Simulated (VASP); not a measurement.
# Adsorption of SO2 on the (1 1 1) face of CuI, part 4 of 10

Wanted: the adsorption energy and geometry of SO2 on the (1 1 1) face of CuI. The molecule starts over a top site, tilted. The start is a cell from a database of measured crystal structures.

VASP 6.6.1, plane waves and PAW; the level of theory is named at each step.

So far. Step 4 (The free molecule): The run ended after 14 ionic steps, 0.777 eV below its first step, once the forces on the free atoms met EDIFFG = -0.03. Step 4 (The free molecule): Energy at zero smearing: -16.49901 eV.

The database entry behind the starting cell differs from later determinations by our own check (about 0.15 % long (mineral sample)), so it need not match the best structure at ambient conditions.

## Step 5: Relaxing the adsorbed molecule

This step: RPBE, no spin polarisation; plane waves and PAW (Cu, I, O, S) (VASP 6.6.1).

System of this step: Cu8SI8O2. The cell holds 19 atoms: 8 Cu, 8 I, 2 O and 1 S. Its edges and angles: a = 8.574 Å, b = 8.574 Å, c = 23.802 Å, α = 90.0°, β = 90.0°, γ = 120.0°. It derives from CuI. SO2 (tilted) over a top site of the (1 1 1) slab of CuI, cut from the database cell. Vacuum lies along c.

The molecule is set on the slab as cut, not on the relaxed one, and relaxes with the free layers. ISYM = 0 lifts the symmetry, but a start on a mirror plane can still stay on it.

INCAR reads:

```
SYSTEM = Cu8SI8O2
PREC = Normal
ENCUT = 400
EDIFF = 1E-05
NELM = 120
ISMEAR = 0
SIGMA = 0.05
LREAL = Auto
ALGO = Fast
GGA = RP
NBANDS = 100
LORBIT = 11
LWAVE = .FALSE.
LCHARG = .FALSE.
NCORE = 4
IBRION = 2
NSW = 70
ISIF = 2
EDIFFG = -0.05
POTIM = 0.4
MAXMIX = 40
IDIPOL = 3
LDIPOL = .TRUE.
DIPOL = 0.5 0.5 0.451
ISYM = 0
```

POSCAR reads:

```
Cu8SI8O2
1.0
    8.5743768287      0.0000000000      0.0000000000
   -4.2871884143      7.4256281552      0.0000000000
    0.0000000000      0.0000000000     23.8015933526
Cu I O S
8 8 2 1
Selective dynamics
Direct
    0.5000000000      0.0000000000      0.3243480300  F F F
    0.5000000000      0.5000000000      0.3243480300  F F F
    0.0000000000      0.0000000000      0.3243480300  F F F
    0.0000000000      0.5000000000      0.3243480300  F F F
    0.6666666700      0.8333333300      0.4714169600  T T T
    0.6666666700      0.3333333300      0.4714169600  T T T
    0.1666666700      0.8333333300      0.4714169600  T T T
    0.1666666700      0.3333333300      0.4714169600  T T T
    0.1666666700      0.8333333300      0.3611152600  F F F
    0.1666666700      0.3333333300      0.3611152600  F F F
    0.6666666700      0.8333333300      0.3611152600  F F F
    0.6666666700      0.3333333300      0.3611152600  F F F
    0.3333333300      0.6666666700      0.5081841900  T T T
    0.3333333300      0.1666666700      0.5081841900  T T T
    0.8333333300      0.6666666700      0.5081841900  T T T
    0.8333333300      0.1666666700      0.5081841900  T T T
    0.2867297000      0.4321727500      0.6756519700  T T T
    0.3333333300      0.6666666700      0.6157400100  T T T
    0.3359096400      0.5132370300      0.6251847600  T T T
```

KPOINTS reads:

```
Automatic mesh
0
Gamma
2 2 1
0 0 0
```

Potentials, in the order of the species: Cu, I, O and S (PBE family, release 64).

On the command line:

```console
$ mpirun -np 4 vasp_std
```

Log:

```text
[banner, memory and clock lines left out]
running    4 mpi-ranks, on    1 nodes
[...]
[... a notice as in an earlier step ...]

 LDA part: xc-table for (Slater+PW92), standard interpolation
 POSCAR, INCAR and KPOINTS ok, starting setup
[...]
entering main loop
       N       E                     dE             d eps       ncg     rms          rms(c)
DAV:   1     0.133909406282E+04    0.13391E+04   -0.47543E+04   808   0.106E+03
DAV:   2     0.194663892510E+03   -0.11444E+04   -0.10642E+04   880   0.291E+02
DAV:   3    -0.358144941502E+02   -0.23048E+03   -0.22442E+03  1328   0.142E+02
DAV:   4    -0.563642874298E+02   -0.20550E+02   -0.20368E+02  1264   0.495E+01
[...]
RMM:  23    -0.515968005528E+02   -0.35763E-04   -0.67696E-06   475   0.132E-02    0.256E-03
RMM:  24    -0.515968378735E+02   -0.37321E-04   -0.65150E-06   479   0.114E-02    0.179E-03
RMM:  25    -0.515968475240E+02   -0.96504E-05   -0.30577E-06   467   0.958E-03
   1 F= -.51596848E+02 E0= -.51596848E+02  d E =-.515968E+02
[... from here on, the cycles between the ionic steps are left out ...]
   2 F= -.49088138E+02 E0= -.49080573E+02  d E =0.250871E+01
   6 F= -.52443539E+02 E0= -.52443539E+02  d E =-.846691E+00
  11 F= -.53196760E+02 E0= -.53196760E+02  d E =-.753002E+00
  16 F= -.53306810E+02 E0= -.53306810E+02  d E =0.225361E-01
  21 F= -.53418217E+02 E0= -.53418217E+02  d E =-.143454E-01
  26 F= -.53494051E+02 E0= -.53494051E+02  d E =-.179353E-01
  31 F= -.53556940E+02 E0= -.53556940E+02  d E =-.280924E-01
  36 F= -.53586303E+02 E0= -.53586303E+02  d E =-.375055E-02
  41 F= -.53636230E+02 E0= -.53636230E+02  d E =-.101970E-01
  46 F= -.53655410E+02 E0= -.53655410E+02  d E =-.182007E-01
  51 F= -.53669220E+02 E0= -.53669220E+02  d E =-.773587E-02
  56 F= -.53684974E+02 E0= -.53684974E+02  d E =-.314328E-02
  61 F= -.53696520E+02 E0= -.53696520E+02  d E =-.842603E-03
  66 F= -.53703963E+02 E0= -.53703963E+02  d E =-.718284E-02
  69 F= -.53721353E+02 E0= -.53721353E+02  d E =-.173900E-01
  70 F= -.53727095E+02 E0= -.53727095E+02  d E =-.231324E-01
[...]
opt :   9.0322  next Energy=   -53.728438 (dE=-0.245E-01)
```

It took 45 min on 4 MPI ranks of Intel Xeon Platinum 8259CL at 2.50GHz (Skylake/Cascade Lake), shared host; peak memory 1.2 GiB.

Parts of OUTCAR (step 5):

```text
 dipolmoment           0.000000      0.000000      0.734941 electrons x Angstroem

 k-point     1 :       0.0000    0.0000    0.0000
  band No.  band energies     occupation
    ...
     77      -2.3128      2.00000
     78      -2.2511      2.00000
     79      -2.2510      2.00000
     80      -1.3159      2.00000
     81      -1.3085      2.00000
     82      -0.7015      0.00000
     83      -0.5755      0.00000
     84       0.0482      0.00000
     85       0.0508      0.00000
     86       0.1025      0.00000
    ...

  Total        4.0230174      3.5940132     -2.6747163     -1.0434815      0.2480711      0.1120890
  in kB        4.2532479      3.7996926     -2.8277858     -1.1031982      0.2622678      0.1185037
  external PRESSURE =       1.7417182 kB  Pullay stress =       0.0000000 kB

 POSITION                                       TOTAL-FORCE (eV/Angst)
 -----------------------------------------------------------------------------------
      4.28719      0.00000      7.72000        -0.001345     -0.009592      0.620237
      2.14359      3.71281      7.72000        -0.001557      0.009503      0.619111
      0.00000      0.00000      7.72000        -0.001669     -0.006887      0.601572
     -2.14359      3.71281      7.72000        -0.000409      0.009408      0.618230
      2.22420      6.22675     11.69684        -0.161919     -0.040552      0.008970
      4.29748      2.47080     11.68830        -0.047927      0.023219      0.046826
     -2.22553      6.22479     11.70573         0.169453     -0.033902      0.048332
     -0.00579      2.37008     11.62681        -0.017992      0.164131      0.000612
     -2.14359      6.18802      8.59512        -0.042871      0.023072     -0.695135
      0.00000      2.47521      8.59512        -0.003209     -0.056394     -0.686668
      2.14359      6.18802      8.59512         0.043502      0.025132     -0.700611
      4.28719      2.47521      8.59512        -0.000101      0.001711     -0.613580
      0.00621      4.93724     12.05613        -0.059582      0.032652     -0.063040
      2.14029      1.25406     12.40815         0.092909     -0.058638     -0.005898
[...]
-----------------------------------------------------------------------------------
    total drift:                                0.019865     -0.004303      0.004412

  FREE ENERGIE OF THE ION-ELECTRON SYSTEM (eV)
  ---------------------------------------------------
  free  energy   TOTEN  =       -53.7270953477 eV

  energy  without entropy=      -53.7270953477  energy(sigma->0) =      -53.72709535

 vacuum level on the upper side and lower side of the slab         3.757         1.684

[... 3 parts as in an earlier step ...]

[... 11 further parts left out ...]
[key lines of the parts left out:]
E-fermi :  -1.0191
```

CONTCAR:

```
Cu8SI8O2
   1.00000000000000
     8.5743768287000002    0.0000000000000000    0.0000000000000000
    -4.2871884143000001    7.4256281552000001    0.0000000000000000
     0.0000000000000000    0.0000000000000000   23.8015933526000012
  Cu              I               O               S
     8     8     2     1
Selective dynamics
Direct
     0.5000000000000000    0.0000000000000000    0.3243480300000030   F   F   F
     0.5000000000000000    0.5000000000000000    0.3243480300000030   F   F   F
     0.0000000000000000    0.0000000000000000    0.3243480300000030   F   F   F
     0.0000000000000000    0.5000000000000000    0.3243480300000030   F   F   F
     0.6786758389295441    0.8385489779899888    0.4914311531453271   T   T   T
     0.6675697287241272    0.3327400330796709    0.4910721796634560   T   T   T
     0.1595864178848178    0.8382843657801475    0.4918045541271362   T   T   T
     0.1589133016080728    0.3191762631948238    0.4884885725046524   T   T   T
     0.1666666699999979    0.8333333300000021    0.3611152599999983   F   F   F
     0.1666666699999979    0.3333333300000021    0.3611152599999983   F   F   F
     0.6666666699999979    0.8333333300000021    0.3611152599999983   F   F   F
     0.6666666699999979    0.3333333300000021    0.3611152599999983   F   F   F
     0.3331701464213579    0.6648912810375287    0.5065261060312615   T   T   T
     0.3340562330327805    0.1688830140624569    0.5213160680908366   T   T   T
     0.8322031176053484    0.6657218360537970    0.5224005637561607   T   T   T
     0.8327763644926842    0.1674501449827605    0.5215718523605184   T   T   T
     0.2493432138381652    0.3735257656145674    0.6874729303192060   T   T   T
     0.3351543805471195    0.6916527110241809    0.6669589124990914   T   T   T
     0.3790738761796492    0.5507934412899493    0.6651947166899098   T   T   T
```

Relaxation path (22 of 70):

```tsv
step	energy less that of the first step (eV)	largest force (eV/Å)
1	0.0000	8.1983
4	-0.7329	3.8872
8	-1.1890	1.6604
11	-1.5999	0.9993
14	-1.7097	0.3752
17	-1.7470	0.8778
21	-1.8214	0.9378
24	-1.8793	0.5899
27	-1.9033	1.1364
31	-1.9601	0.7776
34	-1.9845	1.1063
37	-2.0003	1.2122
40	-2.0327	0.5178
44	-2.0432	0.7788
47	-2.0594	0.5212
50	-2.0667	0.3185
54	-2.0868	0.4445
57	-2.0890	0.1947
60	-2.0988	0.2577
63	-2.1016	0.1739
67	-2.1094	0.1508
70	-2.1302	1.3269
```

The atoms that moved most (Å):

```tsv
atom	dx	dy	dz	length
O18	-0.092	0.186	1.219	1.237
S19	0.209	0.279	0.952	1.014
O17	-0.069	-0.435	0.281	0.523
Cu7	-0.082	0.037	0.485	0.493
Cu5	0.081	0.039	0.476	0.485
Cu6	0.010	-0.004	0.468	0.468
Cu8	-0.006	-0.105	0.406	0.420
I15	-0.006	-0.007	0.338	0.338
```

Final coordinates:

```xyz
19
Lattice="8.5744 0.0000 0.0000 -4.2872 7.4256 0.0000 0.0000 0.0000 23.8016" Properties=species:S:1:pos:R:3
Cu    4.2872    0.0000    7.7200
Cu    2.1436    3.7128    7.7200
Cu    0.0000    0.0000    7.7200
Cu   -2.1436    3.7128    7.7200
Cu    2.2242    6.2268   11.6968
Cu    4.2975    2.4708   11.6883
Cu   -2.2255    6.2248   11.7057
Cu   -0.0058    2.3701   11.6268
I    -2.1436    6.1880    8.5951
I     0.0000    2.4752    8.5951
I     2.1436    6.1880    8.5951
I     4.2872    2.4752    8.5951
I     0.0062    4.9372   12.0561
I     2.1403    1.2541   12.4081
I     4.2815    4.9434   12.4340
I     6.4226    1.2434   12.4142
O     0.5366    2.7737   16.3630
O    -0.0915    5.1360   15.8747
S     0.8890    4.0900   15.8327
```

The run used up its steps with a largest force of 1.33 eV/Å at its last finished step, so it is continued.

## Step 6: Going on with the relaxation

The relaxation goes on from its last finished geometry.

INCAR, as its differences from that of step 5:

```diff
@@ -19,3 +19,3 @@
 EDIFFG = -0.05
-POTIM = 0.4
+POTIM = 0.25
 MAXMIX = 40
```

POSCAR reads:

```
Cu8SI8O2
1.0
    8.5743768287      0.0000000000      0.0000000000
   -4.2871884143      7.4256281552      0.0000000000
    0.0000000000      0.0000000000     23.8015933526
Cu I O S
8 8 2 1
Selective dynamics
Direct
    0.5000000000      0.0000000000      0.3243480300  F F F
    0.5000000000      0.5000000000      0.3243480300  F F F
    0.0000000000      0.0000000000      0.3243480300  F F F
    0.0000000000      0.5000000000      0.3243480300  F F F
    0.6786758389      0.8385489780      0.4914311531  T T T
    0.6675697287      0.3327400331      0.4910721797  T T T
    0.1595864179      0.8382843658      0.4918045541  T T T
    0.1589133016      0.3191762632      0.4884885725  T T T
    0.1666666700      0.8333333300      0.3611152600  F F F
    0.1666666700      0.3333333300      0.3611152600  F F F
    0.6666666700      0.8333333300      0.3611152600  F F F
    0.6666666700      0.3333333300      0.3611152600  F F F
    0.3331701464      0.6648912810      0.5065261060  T T T
    0.3340562330      0.1688830141      0.5213160681  T T T
    0.8322031176      0.6657218361      0.5224005638  T T T
    0.8327763645      0.1674501450      0.5215718524  T T T
    0.2493432138      0.3735257656      0.6874729303  T T T
    0.3351543805      0.6916527110      0.6669589125  T T T
    0.3790738762      0.5507934413      0.6651947167  T T T
```

KPOINTS is that of step 5.

On the command line:

```console
$ mpirun -np 4 vasp_std
```

Log:

```text
[... set-up lines as in an earlier step ...]
 entering main loop
       N       E                     dE             d eps       ncg     rms          rms(c)
DAV:   1     0.131621741476E+04    0.13162E+04   -0.47400E+04   808   0.105E+03
DAV:   2     0.191161825970E+03   -0.11251E+04   -0.10514E+04   864   0.289E+02
DAV:   3    -0.368008695174E+02   -0.22796E+03   -0.22183E+03  1312   0.141E+02
DAV:   4    -0.583719718992E+02   -0.21571E+02   -0.20881E+02  1272   0.507E+01
[...]
RMM:  28    -0.537269946472E+02   -0.34856E-04   -0.73347E-06   478   0.121E-02    0.674E-03
RMM:  29    -0.537270444323E+02   -0.49785E-04   -0.12153E-05   487   0.117E-02    0.677E-03
RMM:  30    -0.537270503267E+02   -0.58944E-05   -0.29486E-06   468   0.119E-02
   1 F= -.53727050E+02 E0= -.53727050E+02  d E =-.537271E+02
[... from here on, the cycles between the ionic steps are left out ...]
   2 F= -.53686886E+02 E0= -.53686886E+02  d E =0.401640E-01
   6 F= -.53747726E+02 E0= -.53747726E+02  d E =-.590069E-02
  11 F= -.53750646E+02 E0= -.53750646E+02  d E =-.192643E-02
  16 F= -.53754368E+02 E0= -.53754368E+02  d E =-.243857E-02
  21 F= -.53755455E+02 E0= -.53755455E+02  d E =-.441357E-03
  26 F= -.53757383E+02 E0= -.53757383E+02  d E =-.164154E-02
  31 F= -.53759675E+02 E0= -.53759675E+02  d E =-.149756E-02
  36 F= -.53762434E+02 E0= -.53762434E+02  d E =-.363636E-03
  41 F= -.53767789E+02 E0= -.53767789E+02  d E =-.158513E-02
  46 F= -.53782237E+02 E0= -.53782237E+02  d E =-.744798E-02
  51 F= -.53796282E+02 E0= -.53796282E+02  d E =-.110187E-01
  56 F= -.53803927E+02 E0= -.53803608E+02  d E =-.764519E-02
  61 F= -.53818512E+02 E0= -.53818512E+02  d E =-.107774E-02
  66 F= -.53822603E+02 E0= -.53822603E+02  d E =-.318282E-02
  69 F= -.53824292E+02 E0= -.53824292E+02  d E =-.487120E-02
  70 F= -.53824460E+02 E0= -.53824460E+02  d E =-.168754E-03
 trial-energy change:   -0.000169  1 .order   -0.000198   -0.000275   -0.000120
 step:   0.7304(harm=  0.7304)  dis= 0.00180  next Energy=   -53.824536 (dE=-0.244E-03)
```

Wall time 41 min (4 MPI ranks); peak memory 1.2 GiB.

OUTCAR, selected parts (step 6):

```text
 dipolmoment           0.000000      0.000000      0.579234 electrons x Angstroem

 k-point     1 :       0.0000    0.0000    0.0000
  band No.  band energies     occupation
    ...
     77      -2.3015      2.00000
     78      -2.0764      2.00000
     79      -2.0754      2.00000
     80      -1.2396      2.00000
     81      -1.2316      2.00000
     82      -0.8679      0.00000
     83      -0.4341      0.00000
     84       0.2165      0.00000
     85       0.2213      0.00000
     86       0.2496      0.00000
    ...

  Total        4.4950117      4.4666716     -2.4779478     -0.0759577      0.0325725     -0.0283879
  in kB        4.7522537      4.7222917     -2.6197565     -0.0803046      0.0344365     -0.0300125
  external PRESSURE =       2.2849296 kB  Pullay stress =       0.0000000 kB

 POSITION                                       TOTAL-FORCE (eV/Angst)
 -----------------------------------------------------------------------------------
      4.28719      0.00000      7.72000        -0.011100      0.003376      0.638342
      2.14359      3.71281      7.72000         0.022409      0.003121      0.637106
      0.00000      0.00000      7.72000         0.010948     -0.020987      0.624933
     -2.14359      3.71281      7.72000        -0.021802      0.016528      0.635610
      2.18116      6.21635     11.84396        -0.000549      0.010139      0.011313
      4.31111      2.45137     11.97993        -0.008573      0.021749      0.027409
     -2.16787      6.19320     11.96282        -0.006922      0.018854      0.012586
      0.00154      2.42904     11.71184        -0.015427      0.002064     -0.005491
     -2.14359      6.18802      8.59512        -0.020728      0.009903     -0.732944
      0.00000      2.47521      8.59512        -0.002882     -0.036354     -0.652354
      2.14359      6.18802      8.59512         0.028259      0.017896     -0.693178
      4.28719      2.47521      8.59512         0.006255     -0.001996     -0.687787
      0.01558      4.93482     12.19676        -0.006542     -0.002247      0.030688
      2.12800      1.24829     12.48229         0.036185     -0.013605      0.027380
[...]
-----------------------------------------------------------------------------------
    total drift:                               -0.012851      0.000918     -0.041910

  FREE ENERGIE OF THE ION-ELECTRON SYSTEM (eV)
  ---------------------------------------------------
  free  energy   TOTEN  =       -53.8244604779 eV

  energy  without entropy=      -53.8244604279  energy(sigma->0) =      -53.82446045

 vacuum level on the upper side and lower side of the slab         3.519         1.797

[... 5 parts as in an earlier step ...]

[... 9 further parts left out ...]
[key lines of the parts left out:]
E-fermi :  -1.0525
```

CONTCAR:

```
Cu8SI8O2
   1.00000000000000
     8.5743768287000002    0.0000000000000000    0.0000000000000000
    -4.2871884143000001    7.4256281552000001    0.0000000000000000
     0.0000000000000000    0.0000000000000000   23.8015933526000012
  Cu              I               O               S
     8     8     2     1
Selective dynamics
Direct
     0.5000000000000000    0.0000000000000000    0.3243480300000030   F   F   F
     0.5000000000000000    0.5000000000000000    0.3243480300000030   F   F   F
     0.0000000000000000    0.0000000000000000    0.3243480300000030   F   F   F
     0.0000000000000000    0.5000000000000000    0.3243480300000030   F   F   F
     0.6729550594914477    0.8371485874863315    0.4976121938580714   T   T   T
     0.6678516129176263    0.3301229354311834    0.5033248734127020   T   T   T
     0.1641844088961925    0.8340303026682615    0.5026056613077193   T   T   T
     0.1637380625363324    0.3271163174237223    0.4920612890638094   T   T   T
     0.1666666699999979    0.8333333300000021    0.3611152599999983   F   F   F
     0.1666666699999979    0.3333333300000021    0.3611152599999983   F   F   F
     0.6666666699999979    0.8333333300000021    0.3611152599999983   F   F   F
     0.6666666699999979    0.3333333300000021    0.3611152599999983   F   F   F
     0.3340998812672948    0.6645656213546826    0.5124345217054431   T   T   T
     0.3322338504828491    0.1681054079730945    0.5244308875807406   T   T   T
     0.8318295763253060    0.6661468254634821    0.5266808433707773   T   T   T
     0.8377058309019108    0.1665782006062998    0.5263764474413224   T   T   T
     0.2408258391286390    0.3706642425921385    0.6853478714712200   T   T   T
     0.3353762047274673    0.6984388657113721    0.6912595422870740   T   T   T
     0.3827581368866536    0.5582970532053063    0.6863177315990315   T   T   T
```

Step by step (22 of 70):

```tsv
step	energy less that of the first step (eV)	largest force (eV/Å)
1	0.0000	1.3274
4	-0.0148	0.1729
8	-0.0217	0.3228
11	-0.0236	0.1624
14	-0.0252	0.3119
17	-0.0278	0.1613
21	-0.0284	0.0926
24	-0.0298	0.1105
27	-0.0308	0.1034
31	-0.0326	0.1035
34	-0.0350	0.1336
37	-0.0363	0.2364
40	-0.0392	0.2685
44	-0.0487	0.8495
47	-0.0582	0.2689
50	-0.0653	0.3040
54	-0.0793	0.4673
57	-0.0861	0.5387
60	-0.0904	0.1686
63	-0.0931	0.2849
67	-0.0973	0.0748
70	-0.0974	0.0634
```

The atoms that moved most (Å):

```tsv
atom	dx	dy	dz	length
O18	-0.027	0.050	0.578	0.581
S19	-0.001	0.056	0.503	0.506
Cu6	0.014	-0.019	0.292	0.293
Cu7	0.058	-0.032	0.257	0.265
Cu5	-0.043	-0.010	0.147	0.154
I13	0.009	-0.002	0.141	0.141
I16	0.046	-0.006	0.114	0.123
Cu8	0.007	0.059	0.085	0.104
```

Final coordinates:

```cif
data_structure
_symmetry_space_group_name_H-M 'P 1'
_symmetry_Int_Tables_number 1
_cell_length_a 8.5744
_cell_length_b 8.5744
_cell_length_c 23.8016
_cell_angle_alpha 90.000
_cell_angle_beta 90.000
_cell_angle_gamma 120.000
_cell_volume 1515.45
loop_
_atom_site_label
_atom_site_type_symbol
_atom_site_fract_x
_atom_site_fract_y
_atom_site_fract_z
_atom_site_occupancy
Cu1 Cu 0.50000 0.00000 0.32435 1
Cu2 Cu 0.50000 0.50000 0.32435 1
Cu3 Cu 0.00000 0.00000 0.32435 1
Cu4 Cu 0.00000 0.50000 0.32435 1
Cu5 Cu 0.67296 0.83715 0.49761 1
Cu6 Cu 0.66785 0.33012 0.50332 1
Cu7 Cu 0.16418 0.83403 0.50261 1
Cu8 Cu 0.16374 0.32712 0.49206 1
I9 I 0.16667 0.83333 0.36112 1
I10 I 0.16667 0.33333 0.36112 1
I11 I 0.66667 0.83333 0.36112 1
I12 I 0.66667 0.33333 0.36112 1
I13 I 0.33410 0.66457 0.51243 1
I14 I 0.33223 0.16811 0.52443 1
I15 I 0.83183 0.66615 0.52668 1
I16 I 0.83771 0.16658 0.52638 1
O17 O 0.24083 0.37066 0.68535 1
O18 O 0.33538 0.69844 0.69126 1
S19 S 0.38276 0.55830 0.68632 1
```

The run used up its steps with a largest force of 0.06 eV/Å at its last finished step, short of the threshold. The session accepts it under a looser, picked bar, without proof that a minimum is near.

(Continued in part 5 of 10.)

[Lines on the potential files, build, host, timing and source positions are cut from VASP's logs without a mark.]

[Logs are printed without paths, hosts, clocks, repeated set-up lines and the standing remarks that a program may print on its own settings, such as how far it seeks lower states.]

[Hosts, paths, dates, database ids (printed as entryN), source tags and the programs' standing remarks are cut or masked in the printed files.]

[Runs that stopped without an error message from VASP are left out.]

[In band tables of VASP the shares of atoms and orbitals are scaled to a sum of 1 inside the atoms' spheres.]
